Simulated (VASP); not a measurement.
# YSn3 (P4/mmm) in VASP: single point with PBEsol

Aim: the single point of YSn3 with PBEsol.

Everything below comes from runs of VASP 6.6.1. Logs are shortened: lines on timing, memory, paths and dates and some standing lists are left out, and cuts for length are marked.

## (1) The cell of the first run

The structure is tetragonal, space group P4/mmm (No. 123). Conventional cell: a = 4.508 Å, b = 4.508 Å, c = 4.853 Å, α = 90.00°, β = 90.00°, γ = 90.00°. Y (site symmetry 4/mmm) has 12 Sn at 3.19 to 3.31 Å within 4.2 Å. Within 4.2 Å of Sn (site symmetry mmm) lie 8 Sn at 3.19 to 3.31 Å and 4 Y at 3.31 Å. Within 4.2 Å of Sn (site symmetry 4/mmm) lie 4 Y at 3.19 Å and 8 Sn at 3.31 Å.

## (2) Single point, PBEsol (biaxial strain in the a-b plane: -3.0 %, then relaxed in part)

File INCAR:

```
ALGO = Fast
EDIFF = 1E-7
ENCUT = 520
GGA = PS
ISIF = 2
ISMEAR = 0
LASPH = T
LCHARG = F
LREAL = F
LWAVE = F
NBANDS = 34
NELM = 60
PREC = Accurate
SIGMA = 0.1
```

File KPOINTS:

```
k-points
0
Gamma
  12 12 12
```

File POSCAR:

```
YSn3
1.0
    4.5077200095      0.0000000000      0.0000000000
    0.0000000000      4.5077200095      0.0000000000
    0.0000000000      0.0000000000      4.8529383223
Y Sn
1 3
Direct
    0.0000000000      0.0000000000      0.0000000000
    0.0000000000      0.5000000000      0.5000000000
    0.5000000000      0.0000000000      0.5000000000
    0.5000000000      0.5000000000      0.0000000000
```

Potentials or basis: VASP PAW PBE potentials, release 64 (Y_sv, Sn_d).

On the command line:

```bash
cat potpaw_PBE.64/Y_sv/POTCAR potpaw_PBE.64/Sn_d/POTCAR > POTCAR
mpirun -np 1 vasp_std > vasp.out
```

OUTCAR:

```text
EDIFF = 1E-7
   ENCUT = 520
   GGA = PS
   ISIF = 2
   ISMEAR = 0
   LASPH = T
   LREAL = F
   NELM = 60
   PREC = Accurate

 ion  position               nearest neighbor table
   1  0.000  0.000  0.000-   4 3.19   4 3.19   4 3.19   4 3.19   3 3.31   2 3.31   3 3.31   2 3.31
                             3 3.31   2 3.31   3 3.31   2 3.31
   2  0.000  0.500  0.500-   3 3.19   3 3.19   3 3.19   3 3.19   4 3.31   1 3.31   1 3.31   1 3.31
                             4 3.31   4 3.31   4 3.31   1 3.31
   3  0.500  0.000  0.500-   2 3.19   2 3.19   2 3.19   2 3.19   4 3.31   1 3.31   4 3.31   4 3.31
                             1 3.31   4 3.31   1 3.31   1 3.31
   4  0.500  0.500  0.000-   1 3.19   1 3.19   1 3.19   1 3.19   3 3.31   2 3.31   3 3.31   3 3.31
                             3 3.31   2 3.31   2 3.31   2 3.31

  LATTYP: Found a simple tetragonal cell.
 ALAT       =     4.5077200095
 C/A-ratio  =     1.0765837967

  Lattice vectors:

 A1 = (   4.5077200095,   0.0000000000,   0.0000000000)
 A2 = (   0.0000000000,   4.5077200095,   0.0000000000)
 A3 = (   0.0000000000,   0.0000000000,   4.8529383223)

Analysis of symmetry for initial positions (statically):
=====================================================================
 Subroutine PRICEL returns:
 Original cell was already a primitive cell.

 Routine SETGRP: Setting up the symmetry group for a
 simple tetragonal supercell.

 Subroutine GETGRP returns: Found 16 space group operations
 (whereof 16 operations were pure point group operations)
 out of a pool of 16 trial point group operations.

The static configuration has the point symmetry D_4h.

Analysis of symmetry for dynamics (positions and initial velocities):
=====================================================================
 Subroutine PRICEL returns:
 Original cell was already a primitive cell.

 Routine SETGRP: Setting up the symmetry group for a
 simple tetragonal supercell.

 Subroutine GETGRP returns: Found 16 space group operations
 (whereof 16 operations were pure point group operations)
 out of a pool of 16 trial point group operations.

The dynamic configuration has the point symmetry D_4h.

 Subroutine INISYM returns: Found 16 space group operations
 (whereof 16 operations are pure point group operations),
 and found     1 'primitive' translations

----------------------------------------------------------------------------------------

                                     Primitive cell

  volume of cell :      98.6095

  direct lattice vectors                    reciprocal lattice vectors
     4.507720009  0.000000000  0.000000000     0.221841640  0.000000000  0.000000000
     0.000000000  4.507720009  0.000000000     0.000000000  0.221841640  0.000000000
     0.000000000  0.000000000  4.852938322     0.000000000  0.000000000  0.206060727

  length of vectors
     4.507720009  4.507720009  4.852938322     0.221841640  0.221841640  0.206060727

  position of ions in fractional coordinates (direct lattice)
     0.000000000  0.000000000  0.000000000
     0.000000000  0.500000000  0.500000000
     0.500000000  0.000000000  0.500000000
     0.500000000  0.500000000  0.000000000

  ion indices of the primitive-cell ions
   primitive index   ion index
                 1           1
                 2           2
                 3           3
                 4           4

----------------------------------------------------------------------------------------

 KPOINTS: k-points

Automatic generation of k-mesh.
 Grid dimensions read from file:
 generate k-points for:   12   12   12

 Generating k-lattice:

  Cartesian coordinates                     Fractional coordinates (reciprocal lattice)
     0.018486803  0.000000000  0.000000000     0.083333333  0.000000000  0.000000000
     0.000000000  0.018486803  0.000000000     0.000000000  0.083333333  0.000000000
     0.000000000  0.000000000  0.017171727     0.000000000  0.000000000  0.083333333

  Length of vectors
     0.018486803  0.018486803  0.017171727

  Shift w.r.t. Gamma in fractional coordinates (k-lattice)
     0.000000000  0.000000000  0.000000000

 Subroutine IBZKPT returns following result:
 ===========================================

 Found    196 irreducible k-points:

 Following reciprocal coordinates:
            Coordinates               Weight
  0.000000  0.000000  0.000000      1.000000
  0.083333  0.000000  0.000000      4.000000
  0.166667  0.000000  0.000000      4.000000
  0.250000  0.000000  0.000000      4.000000
  0.333333  0.000000  0.000000      4.000000
  0.416667  0.000000  0.000000      4.000000
[... 16 lines left out ...]
  0.333333  0.333333  0.000000      4.000000
  0.416667  0.333333  0.000000      8.000000
 [... further k-points ...]
   k-points           NKPTS =    196   k-points in BZ     NKDIM =    196   number of bands    NBANDS=     34
   number of dos      NEDOS =    301   number of ions     NIONS =      4
   total plane-waves  NPLWV =  46656
   dimension x,y,z NGX =    36 NGY =   36 NGZ =   36
   dimension x,y,z NGXF=    72 NGYF=   72 NGZF=   72
   ions per type =               1   3
   NGX,Y,Z   is equivalent  to a cutoff of  13.28, 13.28, 12.33 a.u.
   NGXF,Y,Z  is equivalent  to a cutoff of  26.55, 26.55, 24.66 a.u.
 SYSTEM =  unknown system
   PREC   = accura    normal or accurate (medium, high low for compatibility)
   ISTART =      0    job   : 0-new  1-cont  2-samecut
   ICHARG =      2    charge: 1-file 2-atom 10-const
   ISPIN  =      1    spin polarized calculation?
   LNONCOLLINEAR =      F non collinear calculations
   LSORBIT =      F    spin-orbit coupling
   LASPH  =      T    aspherical Exc in radial PAW
   ENCUT  =  520.0 eV  38.22 Ry    6.18 a.u.   8.38  8.38  9.02*2*pi/ulx,y,z
   NELM   =     60;   NELMIN=  2; NELMDL= -5     # of ELM steps
   EDIFF  = 0.1E-06   stopping-criterion for ELM
   LREAL  =      F    real-space projection
   EDIFFG = 0.1E-05   stopping-criterion for IOM
   NSW    =      0    number of steps for IOM
   IBRION =     -1    ionic relax: 0-MD 1-quasi-New 2-CG
   NFREE  =      0    steps in history (QN), initial steepest desc. (CG)
   ISIF   =      2    stress and relaxation
   ISYM   =      2    0-nonsym 1-usesym 2-fastsym
   POTIM  = 0.5000    time-step for ionic-motion
   TEBEG  =    0.0;   TEEND  =   0.0 temperature during run
   PSTRESS=    0.0 pullay stress
   NELECT =      53.0000    total number of electrons
   NUPDOWN=      -1.0000    fix difference up-down
   EMIN   =  10.00;   EMAX   =-10.00  energy-range for DOS
   EFERMI =   0.00;   METHOD = LEGACY
   ISMEAR =     0;   SIGMA  =   0.10  broadening in eV -4-tet -1-fermi 0-gaus
   EFERMI_NEDOS =   21; number of points for ismear=-14 and -15
   IALGO  =     68    algorithm
   IMIX   =      4    mixing-type and parameters
     AMIX     =   0.40;   BMIX     =  1.00
     AMIX_MAG =   1.60;   BMIX_MAG =  1.00
  volume/ion in A,a.u.               =      24.65       166.36
  Fermi-wavevector in a.u.,A,eV,Ry     =   1.331049  2.515317 24.105310  1.771690
  Thomas-Fermi vector in A             =   2.460089
   LORBIT       =      0    0 simple, 1 ext, 2 COOP (PROOUT), +10 PAW based schemes
   GGA     = PS    functional components
   LHFCALC =     F    Hartree Fock is set to
   AEXX    =    0.0000 exact exchange contribution
   IVDW    =     0    specifies the selected vdW correction
   LEPSILON=     F    determine dielectric tensor
   LRPA    =     F    only Hartree local field effects (RPA)
 non-spin polarized calculation
 RMM-DIIS sequential band-by-band and
 Gauss-broadening in eV      SIGMA  =   0.10
  energy-cutoff  :      520.00
  volume of cell :       98.61
 maximum number of plane-waves:      2688
 NGX is ok and might be reduce to    36
   NGX = 17   NGY = 17   NGZ = 19

 number of electron      53.0000016 magnetization

 Free energy of the ion-electron system (eV)
  ---------------------------------------------------
  ext. energy  EPLUGINS =         0.00000000
  ---------------------------------------------------
  free energy    TOTEN  =       -21.57185871 eV

  energy without entropy =      -21.56297276  energy(sigma->0) =      -21.56741573

 E-fermi :   8.2880     XC(G=0): -10.9047

 val. band max:        8.2874144588   @ k =   0.5000   0.0833   0.2500
 cond. band min:       8.2913072635   @ k =   0.3333   0.0833   0.0000
 fundamental gap:      0.0038928047
 Fermi energy:         8.2879796165

 k-point     1 :       0.0000    0.0000    0.0000
  band No.  band energies     occupation
      1     -34.7847      2.00000
      2     -14.8573      2.00000
      3     -14.8250      2.00000
      4     -14.8250      2.00000
      5     -13.3481      2.00000
      6     -13.2999      2.00000
[... 26 lines left out ...]
     33      10.1864      0.00000
     34      10.7773      0.00000

 k-point     2 :       0.0833    0.0000    0.0000
  band No.  band energies     occupation
      1     -34.7847      2.00000
      2     -14.8586      2.00000
      3     -14.8298      2.00000
      4     -14.8272      2.00000
      5     -13.3419      2.00000
      6     -13.2955      2.00000
[... 26 lines left out ...]
     33      10.7585      0.00000
     34      11.5013      0.00000

 k-point     3 :       0.1667    0.0000    0.0000
  band No.  band energies     occupation
      1     -34.7844      2.00000
      2     -14.8621      2.00000
      3     -14.8426      2.00000
      4     -14.8332      2.00000
      5     -13.3235      2.00000
      6     -13.2827      2.00000
[... 26 lines left out ...]
     33      11.5866      0.00000
     34      12.4490      0.00000
[... 704 lines left out ...]
 k-point    23 :       0.3333    0.3333    0.0000
  band No.  band energies     occupation
      1     -34.7830      2.00000
      2     -14.8833      2.00000
      3     -14.8795      2.00000
      4     -14.8609      2.00000
      5     -13.2647      2.00000
      6     -13.2253      2.00000
[... 26 lines left out ...]
     33      12.6179      0.00000
     34      13.0558      0.00000

 k-point    24 :       0.4167    0.3333    0.0000
  band No.  band energies     occupation
      1     -34.7828      2.00000
      2     -14.8861      2.00000
      3     -14.8783      2.00000
      4     -14.8656      2.00000
      5     -13.2538      2.00000
      6     -13.2190      2.00000
[... 26 lines left out ...]
     33      12.2722      0.00000
     34      13.3689      0.00000

 [... further k-points ...]

------------------------ aborting loop because EDIFF is reached ----------------------------------------

  FORCE on cell =-STRESS in cart. coord.  units (eV):
  Direction    XX          YY          ZZ          XY          YZ          ZX
  --------------------------------------------------------------------------------------
  -------------------------------------------------------------------------------------
  Total        1.1540029      1.1540029     -0.0393873      0.0000000      0.0000000      0.0000000
  in kB       18.7498949     18.7498949     -0.6399539      0.0000000      0.0000000      0.0000000
  external PRESSURE =      12.2866120 kB  Pullay stress =       0.0000000 kB

 VOLUME and BASIS-vectors are now :
 -----------------------------------------------------------------------------
  energy-cutoff  :      520.00
  volume of cell :       98.61
      direct lattice vectors                 reciprocal lattice vectors
     4.507720009  0.000000000  0.000000000     0.221841640  0.000000000  0.000000000
     0.000000000  4.507720009  0.000000000     0.000000000  0.221841640  0.000000000
     0.000000000  0.000000000  4.852938322     0.000000000  0.000000000  0.206060727

 POSITION                                       TOTAL-FORCE (eV/Angst)
 -----------------------------------------------------------------------------------
      0.00000      0.00000      0.00000         0.000000      0.000000      0.000000
      0.00000      2.25386      2.42647         0.000000      0.000000      0.000000
      2.25386      0.00000      2.42647         0.000000      0.000000      0.000000
      2.25386      2.25386      0.00000         0.000000      0.000000      0.000000
 -----------------------------------------------------------------------------------
    total drift:                                0.000000      0.000000      0.000000

  FREE ENERGIE OF THE ION-ELECTRON SYSTEM (eV)
  ---------------------------------------------------
  free  energy   TOTEN  =       -21.5718587061 eV

  energy  without entropy=      -21.5629727560  energy(sigma->0) =      -21.56741573
```

It took 22 min on 1 thread of Intel Xeon Platinum 8259CL at 2.50GHz (Skylake/Cascade Lake), shared host; peak memory 0.67 GiB.

Results:

```yaml
Free_energy: -21.5719 eV
Pressure: 1.2 GPa
Band_gap_on_the_k_mesh: zero (an odd number of electrons rules out a gap without spin polarisation)
```

Caveat: the cell differs from its parent crystal (biaxial strain in the a-b plane: -3.0 %, then relaxed in part); the PAW data sets were made with another functional, which shifts forces and pressure a little; spin-orbit coupling is left out, which moves the levels of the heavy elements.
